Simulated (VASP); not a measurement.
# TiTeS (P3m1) in VASP: notebook

The runs below take TiTeS through single point, with r2SCANh, HSE06.

Everything below comes from runs of VASP 6.6.1. Logs are shortened: lines on timing, memory, paths and dates and some standing lists are left out, and cuts for length are marked.

**1. The cell of the first run**

The structure is trigonal, space group P3m1 (No. 156). The conventional cell has a = 3.604 Å, b = 3.604 Å, c = 6.526 Å, α = 90.00°, β = 90.00°, γ = 120.00°. Ti (site symmetry 3m) has 3 S at 2.41 Å and 3 Te at 2.80 Å within 3.2 Å. Te (site symmetry 3m) has 3 Ti at 2.80 Å and 6 Te at 3.60 Å and 3 S at 3.72 Å within 3.8 Å. Within 3.2 Å of S (site symmetry 3m) lie 3 Ti at 2.41 Å.

**2. Single point, r2SCANh**

Input file POSCAR:

```
TiTeS
1.0
    3.6035010000      0.0000000000      0.0000000000
   -1.8017510000      3.1207240000      0.0000000000
    0.0000000000      0.0000000000      6.5255860000
Ti Te S
1 1 1
Direct
    0.3333333333      0.6666666667      0.0332650000
    0.0000000000      0.0000000000      0.7470100000
    0.6666666667      0.3333333333      0.2197240000
```

Input file INCAR.step1:

```
SYSTEM = TiTeS
ALGO = Normal
EDIFF = 1E-5
ENCUT = 440
GGA = PE
GGA_COMPAT = .False.
ISIF = 2
ISMEAR = 0
LASPH = .True.
LCHARG = .False.
LREAL = .False.
LWAVE = .True.
NBANDS = 19
NELM = 120
PREC = Accurate
SIGMA = 0.01
```

Input file INCAR.step2:

```
SYSTEM = TiTeS
AEXX = 0.1
ALGO = Normal
EDIFF = 1E-6
ENCUT = 440
GGA_COMPAT = .False.
ISIF = 2
ISMEAR = 0
ISTART = 1
LASPH = .True.
LCHARG = .False.
LHFCALC = .True.
LMIXTAU = .True.
LREAL = .False.
LWAVE = .False.
METAGGA = R2SCAN
NBANDS = 19
NELM = 120
PREC = Accurate
PRECFOCK = Normal
SIGMA = 0.01
```

Input file KPOINTS:

```
k-points
0
Gamma
  3 3 2
  0 0 0
```

Potentials or basis: VASP PAW PBE potentials, release 64 (Ti_sv, Te, S).

Launch:

```console
> cat potpaw_PBE.64/Ti_sv/POTCAR potpaw_PBE.64/Te/POTCAR potpaw_PBE.64/S/POTCAR > POTCAR
> cp INCAR.step1 INCAR
> mpirun -np 1 vasp_std > vasp.out
> cp INCAR.step2 INCAR
> mpirun -np 1 vasp_std > vasp.out
```

OUTCAR:

```text
SYSTEM = TiTeS
   AEXX = 0.1
   EDIFF = 1E-6
   ENCUT = 440
   ISIF = 2
   ISMEAR = 0
   ISTART = 1
   LASPH = .True.
   LHFCALC = .True.
   LREAL = .False.
   METAGGA = R2SCAN
   NELM = 120
   PREC = Accurate
   PRECFOCK = Normal

 ion  position               nearest neighbor table
   1  0.333  0.667  0.033-   3 2.41   3 2.41   3 2.41   2 2.80   2 2.80   2 2.80
   2  0.000  0.000  0.747-   1 2.80   1 2.80   1 2.80
   3  0.667  0.333  0.220-   1 2.41   1 2.41   1 2.41

  LATTYP: Found a hexagonal cell.
 ALAT       =     3.6035010000
 C/A-ratio  =     1.8109016759

  Lattice vectors:

 A1 = (   3.6035010000,   0.0000000000,   0.0000000000)
 A2 = (  -1.8017510000,   3.1207240000,   0.0000000000)
 A3 = (   0.0000000000,   0.0000000000,   6.5255860000)

Analysis of symmetry for initial positions (statically):
=====================================================================
 Subroutine PRICEL returns:
 Original cell was already a primitive cell.

 Routine SETGRP: Setting up the symmetry group for a
 hexagonal supercell.

 Subroutine GETGRP returns: Found  6 space group operations
 (whereof  6 operations were pure point group operations)
 out of a pool of 24 trial point group operations.

The static configuration has the point symmetry C_3v.

Analysis of symmetry for dynamics (positions and initial velocities):
=====================================================================
 Subroutine PRICEL returns:
 Original cell was already a primitive cell.

 Routine SETGRP: Setting up the symmetry group for a
 hexagonal supercell.

 Subroutine GETGRP returns: Found  6 space group operations
 (whereof  6 operations were pure point group operations)
 out of a pool of 24 trial point group operations.

The dynamic configuration has the point symmetry C_3v.

 Subroutine INISYM returns: Found  6 space group operations
 (whereof  6 operations are pure point group operations),
 and found     1 'primitive' translations

----------------------------------------------------------------------------------------

                                     Primitive cell

  volume of cell :      73.3837

  direct lattice vectors                    reciprocal lattice vectors
     3.603501000  0.000000000  0.000000000     0.277507901  0.160219276  0.000000000
    -1.801751000  3.120724000  0.000000000     0.000000000  0.320438462  0.000000000
     0.000000000  0.000000000  6.525586000     0.000000000  0.000000000  0.153242942

  length of vectors
     3.603501000  3.603501762  6.525586000     0.320438530  0.320438462  0.153242942

  position of ions in fractional coordinates (direct lattice)
     0.333333333  0.666666667  0.033265000
     0.000000000  0.000000000  0.747010000
     0.666666667  0.333333333  0.219724000

  ion indices of the primitive-cell ions
   primitive index   ion index
                 1           1
                 2           2
                 3           3

----------------------------------------------------------------------------------------

 KPOINTS: k-points

Automatic generation of k-mesh.
 Grid dimensions read from file:
 generate k-points for:    3    3    2

 Generating k-lattice:

  Cartesian coordinates                     Fractional coordinates (reciprocal lattice)
     0.092502634  0.053406425  0.000000000     0.333333333 -0.000000000  0.000000000
     0.000000000  0.106812821  0.000000000     0.000000000  0.333333333  0.000000000
     0.000000000  0.000000000  0.076621471     0.000000000  0.000000000  0.500000000

  Length of vectors
     0.106812843  0.106812821  0.076621471

  Shift w.r.t. Gamma in fractional coordinates (k-lattice)
     0.000000000  0.000000000  0.000000000

 Subroutine IBZKPT returns following result:
 ===========================================

 Found      6 irreducible k-points:

 Following reciprocal coordinates:
            Coordinates               Weight
  0.000000  0.000000  0.000000      1.000000
  0.333333  0.000000  0.000000      6.000000
  0.333333  0.333333  0.000000      2.000000
  0.000000  0.000000  0.500000      1.000000
  0.333333  0.000000  0.500000      6.000000
  0.333333  0.333333  0.500000      2.000000
   k-points           NKPTS =      6   k-points in BZ     NKDIM =     18   number of bands    NBANDS=     19
   number of dos      NEDOS =    301   number of ions     NIONS =      3
   total plane-waves  NPLWV =  37632
   dimension x,y,z NGX =    28 NGY =   28 NGZ =   48
   dimension x,y,z NGXF=    56 NGYF=   56 NGZF=   96
   ions per type =               1   1   1
   NGX,Y,Z   is equivalent  to a cutoff of  12.92, 12.92, 12.23 a.u.
   NGXF,Y,Z  is equivalent  to a cutoff of  25.84, 25.84, 24.46 a.u.
 SYSTEM =  TiTeS
   PREC   = accura    normal or accurate (medium, high low for compatibility)
   ISTART =      1    job   : 0-new  1-cont  2-samecut
   ICHARG =      0    charge: 1-file 2-atom 10-const
   ISPIN  =      1    spin polarized calculation?
   LNONCOLLINEAR =      F non collinear calculations
   LSORBIT =      F    spin-orbit coupling
   LASPH  =      T    aspherical Exc in radial PAW
   ENCUT  =  440.0 eV  32.34 Ry    5.69 a.u.   6.16  6.16 11.16*2*pi/ulx,y,z
   NELM   =    120;   NELMIN=  2; NELMDL=  0     # of ELM steps
   EDIFF  = 0.1E-05   stopping-criterion for ELM
   LREAL  =      F    real-space projection
   EDIFFG = 0.1E-04   stopping-criterion for IOM
   NSW    =      0    number of steps for IOM
   IBRION =     -1    ionic relax: 0-MD 1-quasi-New 2-CG
   NFREE  =      0    steps in history (QN), initial steepest desc. (CG)
   ISIF   =      2    stress and relaxation
   ISYM   =      3    0-nonsym 1-usesym 2-fastsym
   POTIM  = 0.5000    time-step for ionic-motion
   TEBEG  =    0.0;   TEEND  =   0.0 temperature during run
   PSTRESS=    0.0 pullay stress
   NELECT =      24.0000    total number of electrons
   NUPDOWN=      -1.0000    fix difference up-down
   EMIN   =  10.00;   EMAX   =-10.00  energy-range for DOS
   EFERMI =   0.00;   METHOD = LEGACY
   ISMEAR =     0;   SIGMA  =   0.01  broadening in eV -4-tet -1-fermi 0-gaus
   EFERMI_NEDOS =   21; number of points for ismear=-14 and -15
   IALGO  =     38    algorithm
   IMIX   =      1    mixing-type and parameters
     AMIX     =   0.40;   BMIX     =  1.00
     AMIX_MAG =   1.60;   BMIX_MAG =  1.00
  volume/ion in A,a.u.               =      24.46       165.07
  Fermi-wavevector in a.u.,A,eV,Ry     =   1.127921  2.131462 17.309415  1.272206
  Thomas-Fermi vector in A             =   2.264609
   LORBIT       =      0    0 simple, 1 ext, 2 COOP (PROOUT), +10 PAW based schemes
   METAGGA = R2SCAN    functional components
   LHFCALC =     T    Hartree Fock is set to
   PRECFOCK=normal    Normal, Fast or Accurate (Low or Medium for compatibility)
   ENCUT4O =  -1.0   cutoff for four orbital integrals eV
   NKREDX  =     1    reduce k-point grid by
   NKREDY  =     1    reduce k-point grid by
   NKREDZ  =     1    reduce k-point grid by
   AEXX    =    0.1000 exact exchange contribution
   HFSCREEN=    0.0000 screening length (either q_TF or 0.3 A-1)
   HFSCREENC=   0.0000 screening length for correlation (either q_TF or 0.3 A-1)
   ENCUTFOCK=  -1.0 apply spherical cutoff to Coloumb kernel
   IVDW    =     0    specifies the selected vdW correction
   LEPSILON=     F    determine dielectric tensor
   LRPA    =     F    only Hartree local field effects (RPA)
 non-spin polarized calculation
 Gauss-broadening in eV      SIGMA  =   0.01
  energy-cutoff  :      440.00
  volume of cell :       73.38
 maximum number of plane-waves:      1542
 NGX is ok and might be reduce to    28
  NGX = 20; NGY = 20; NGZ = 36

 number of electron      24.0000001 magnetization

 Free energy of the ion-electron system (eV)
  ---------------------------------------------------
  ext. energy  EPLUGINS =         0.00000000
  ---------------------------------------------------
  free energy    TOTEN  =       -48.91482542 eV

  energy without entropy =      -48.91311139  energy(sigma->0) =      -48.91396841

 E-fermi :   6.0537     XC(G=0):  -9.1860

 val. band max:        6.0506904809   @ k =   0.3333   0.0000   0.5000
 cond. band min:       6.3399043599   @ k =   0.3333   0.0000   0.0000
 fundamental gap:      0.2892138790
 Fermi energy:         6.0537361828

 k-point     1 :       0.0000    0.0000    0.0000
  band No.  band energies     occupation
      1     -56.2341      2.00000
      2     -30.9310      2.00000
      3     -30.8883      2.00000
      4     -30.8883      2.00000
      5      -9.2472      2.00000
      6      -7.3113      2.00000
      7      -0.2332      2.00000
      8       2.0095      2.00000
      9       2.0095      2.00000
     10       4.2477      2.00000
     11       6.3925      0.00000
     12       6.3925      0.00000
     13       6.7707      0.00000
     14       6.7707      0.00000
     15       7.3022      0.00000
     16       9.5855      0.00000
     17       9.5855      0.00000
     18      11.1213      0.00000
     19      13.0092      0.00000

 k-point     2 :       0.3333    0.0000    0.0000
  band No.  band energies     occupation
      1     -56.2292      2.00000
      2     -30.9529      2.00000
      3     -30.9191      2.00000
      4     -30.9035      2.00000
      5      -8.5156      2.00000
      6      -6.4123      2.00000
      7       0.4878      2.00000
      8       1.1097      2.00000
      9       1.5354      2.00000
     10       2.0706      2.00000
     11       3.6215      2.00000
     12       4.4626      2.00000
     13       6.3399      0.00000
     14       7.4986      0.00000
     15       7.5693      0.00000
     16       9.1009      0.00000
     17       9.3193      0.00000
     18      12.2000      0.00000
     19      12.7186      0.00000

 k-point     3 :       0.3333    0.3333    0.0000
  band No.  band energies     occupation
      1     -56.2268      2.00000
      2     -30.9520      2.00000
      3     -30.9436      2.00000
      4     -30.9135      2.00000
      5      -8.1691      2.00000
      6      -5.6087      2.00000
      7       0.5923      2.00000
      8       0.6284      2.00000
      9       1.0394      2.00000
     10       2.1550      2.00000
     11       2.3269      2.00000
     12       2.8638      2.00000
     13       7.1690      0.00000
     14       7.2428      0.00000
     15       7.5753      0.00000
     16       8.3460      0.00000
     17       9.0093      0.00000
     18      11.1748      0.00000
     19      14.4932      0.00000

 k-point     4 :       0.0000    0.0000    0.5000
  band No.  band energies     occupation
      1     -56.2340      2.00000
      2     -30.9311      2.00000
      3     -30.8883      2.00000
      4     -30.8883      2.00000
      5      -9.1425      2.00000
      6      -7.5311      2.00000
      7       0.8843      2.00000
      8       2.0212      2.00000
      9       2.0212      2.00000
     10       2.5280      2.00000
     11       6.3656      0.00000
     12       6.3656      0.00000
     13       6.6968      0.00000
     14       6.6968      0.00000
     15       7.5303      0.00000
     16       9.7568      0.00000
     17       9.7568      0.00000
     18      11.8321      0.00000
     19      14.0273      0.00000

 k-point     5 :       0.3333    0.0000    0.5000
  band No.  band energies     occupation
      1     -56.2292      2.00000
      2     -30.9527      2.00000
      3     -30.9188      2.00000
      4     -30.9035      2.00000
      5      -8.4871      2.00000
      6      -6.4691      2.00000
      7       0.2966      2.00000
      8       1.0314      2.00000
      9       2.0541      2.00000
     10       2.1953      2.00000
     11       3.4478      2.00000
     12       4.5113      2.00000
     13       6.0507      1.33333
     14       7.5570      0.00000
     15       7.5765      0.00000
     16       8.9116      0.00000
     17       9.0930      0.00000
     18      11.8160      0.00000
     19      12.3379      0.00000

 k-point     6 :       0.3333    0.3333    0.5000
  band No.  band energies     occupation
      1     -56.2268      2.00000
      2     -30.9520      2.00000
      3     -30.9435      2.00000
      4     -30.9133      2.00000
      5      -8.1670      2.00000
      6      -5.6048      2.00000
      7       0.5231      2.00000
      8       0.7149      2.00000
      9       0.8294      2.00000
     10       1.7976      2.00000
     11       2.8862      2.00000
     12       2.9907      2.00000
     13       7.0991      0.00000
     14       7.1821      0.00000
     15       7.2423      0.00000
     16       8.6016      0.00000
     17       9.7248      0.00000
     18      12.5540      0.00000
     19      12.7363      0.00000

------------------------ aborting loop because EDIFF is reached ----------------------------------------

  FORCE on cell =-STRESS in cart. coord.  units (eV):
  Direction    XX          YY          ZZ          XY          YZ          ZX
  --------------------------------------------------------------------------------------
  -------------------------------------------------------------------------------------
  Total       -0.7218004     -0.7218006      0.2835368      0.0000001      0.0000000     -0.0000000
  in kB      -15.7589817    -15.7589877      6.1904260      0.0000025      0.0000000     -0.0000000
  external PRESSURE =      -8.4425145 kB  Pullay stress =       0.0000000 kB

 VOLUME and BASIS-vectors are now :
 -----------------------------------------------------------------------------
  energy-cutoff  :      440.00
  volume of cell :       73.38
      direct lattice vectors                 reciprocal lattice vectors
     3.603501000  0.000000000  0.000000000     0.277507901  0.160219276  0.000000000
    -1.801751000  3.120724000  0.000000000     0.000000000  0.320438462  0.000000000
     0.000000000  0.000000000  6.525586000     0.000000000  0.000000000  0.153242942

 POSITION                                       TOTAL-FORCE (eV/Angst)
 -----------------------------------------------------------------------------------
     -0.00000      2.08048      0.21707         0.000000     -0.000000      0.200486
      0.00000      0.00000      4.87468        -0.000000      0.000000     -0.185078
      1.80175      1.04024      1.43383        -0.000000      0.000000     -0.015408
 -----------------------------------------------------------------------------------
    total drift:                               -0.000027     -0.000001      0.000267

  FREE ENERGIE OF THE ION-ELECTRON SYSTEM (eV)
  ---------------------------------------------------
  free  energy   TOTEN  =       -48.9148254206 eV

  energy  without entropy=      -48.9131113949  energy(sigma->0) =      -48.91396841
```

Wall time 4.3 min (1 thread of Intel Xeon (Emerald Rapids), shared host); peak memory 0.21 GiB.

What came out:

| Property | Result |
| --- | --- |
| Free energy | -48.9148 eV |
| Pressure | -0.8 GPa |
| Largest force | 0.200 eV/Å |
| Band gap on the k mesh | zero (bands 12 and 13 overlap by 0.34 eV) |

Forces in eV/Å, atoms in the order of the input:
```
Ti   0.000  0.000  0.200
Te   0.000  0.000 -0.185
S    0.000  0.000 -0.015
```

Caveat: the k points lie up to 0.67 Å⁻¹ apart; the PAW data sets were made with another functional, which shifts forces and pressure a little; spin-orbit coupling is left out, which moves the levels of the heavy elements.

**3. Single point, HSE06**

POSCAR is that of step 2.

Input file INCAR.step1:

```
SYSTEM = TiTeS
PREC = Accurate ; ENCUT = 400
EDIFF = 1E-5 ; ISMEAR = 0
SIGMA = 0.01 ; LREAL = .FALSE.
LASPH = .TRUE. ; NELM = 120
ALGO = Normal ; ISIF = 2
LWAVE = .TRUE. ; LCHARG = .FALSE.
GGA = PE ; NBANDS = 19
GGA_COMPAT = .FALSE.
```

Input file INCAR.step2:

```
SYSTEM = TiTeS
PREC = Accurate ; ENCUT = 400
EDIFF = 1E-6 ; ISMEAR = 0
SIGMA = 0.01 ; LREAL = .FALSE.
LASPH = .TRUE. ; NELM = 120
ALGO = Normal ; ISIF = 2
LWAVE = .FALSE. ; LCHARG = .FALSE.
GGA = PE ; LHFCALC = .TRUE.
HFSCREEN = 0.2079 ; PRECFOCK = Normal
ISTART = 1 ; NBANDS = 19
GGA_COMPAT = .FALSE.
```

Input file KPOINTS:

```
Automatic mesh
0
G
  3 3 2
  0 0 0
```

Potentials or basis: VASP PAW PBE potentials, release 64 (Ti_sv, Te, S).

Launch:

```console
> cat potpaw_PBE.64/Ti_sv/POTCAR potpaw_PBE.64/Te/POTCAR potpaw_PBE.64/S/POTCAR > POTCAR
> cp INCAR.step1 INCAR
> mpirun -np 1 vasp_std > vasp.out
> cp INCAR.step2 INCAR
> mpirun -np 1 vasp_std > vasp.out
```

It took 3.3 min on 1 thread of Intel Xeon (Emerald Rapids), shared host; peak memory 0.28 GiB.

The run converged. Its results:

```yaml
Free_energy: -21.7851 eV
Pressure: -1.8 GPa
Largest_force: 0.168 eV/Å
Band_gap_on_the_k_mesh: zero (bands 12 and 13 overlap by 0.23 eV)
```

Forces on the atoms (eV/Å):
```
Ti   0.000  0.000  0.168
Te   0.000  0.000 -0.054
S    0.000  0.000 -0.114
```

Stress tensor (GPa, compression positive):
```
-2.91  0.00  0.00
 0.00 -2.91  0.00
 0.00  0.00  0.27
```

Levels at points of the mesh, in eV from the Fermi level:
```csv
k point,band 9,band 10,band 11,band 12,band 13,band 14,band 15,band 16
"(0.00, 0.00, 0.00)",-4.19,-1.87,0.23,0.23,0.58,0.58,1.19,3.51
"(0.00, 0.00, 0.50)",-4.17,-3.64,0.19,0.19,0.51,0.51,1.42,3.69
```

Caveat: the k points lie up to 0.67 Å⁻¹ apart; the PAW data sets were made with another functional, which shifts forces and pressure a little; spin-orbit coupling is left out, which moves the levels of the heavy elements; this functional lacks dispersion, which binds layers or chains, so the pressure and a relaxed spacing across them are unreliable.

The gap in the log of VASP goes by the Fermi energy; the results here count the filled bands.